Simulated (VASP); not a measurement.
SrCd: single point with PBEsol

SrCd:

```
Sr Cd
1.0
     3.98021    0.00000    0.00000
     0.00000    3.98021    0.00000
     0.00000    0.00000    3.98021
Sr Cd
1 1
Direct
  0.50000 0.50000 0.50000
  0.00000 0.00000 0.00000
```

```
Program             : VASP 6.6.1
Task                : single point
Functional          : PBEsol
Potentials or basis : VASP PAW PBE potentials, release 64 (Sr_sv, Cd)
Cutoff              : 520 eV
k mesh              : 10 × 10 × 10
Occupations         : gaussian, width 0.1 eV
Spin                : no spin polarisation
```

| Quantity | Value |
| --- | --- |
| Pressure | 0.1 GPa |
| Band gap on the k mesh | zero (bands 11 and 12 overlap by 2.16 eV) |

Levels at points of the mesh, in eV from the Fermi level:
```csv
k point,band 7,band 8,band 9,band 10,band 11,band 12,band 13,band 14,band 15,band 16
"(0.00, 0.00, 0.00)",-8.46,-8.46,-8.46,-5.87,1.34,1.34,4.09,4.09,4.09,5.32
"(0.50, 0.00, 0.00)",-8.49,-8.45,-8.44,-3.60,-2.45,1.74,2.28,2.28,5.37,6.29
"(0.50, 0.50, 0.00)",-8.53,-8.53,-8.33,-3.15,0.01,0.01,1.14,3.92,3.92,6.35
"(0.50, 0.50, 0.50)",-8.54,-8.32,-8.32,-0.81,-0.81,-0.81,-0.71,4.72,4.72,4.72
```

It took 60 s on 1 thread of Intel(R) Xeon(R) Platinum 8259CL CPU @ 2.50GHz (Skylake/Cascade Lake), with other jobs on the host, peak memory 0.21 GiB.

Caveat: the PAW data sets were made with another functional, which shifts forces and pressure a little.
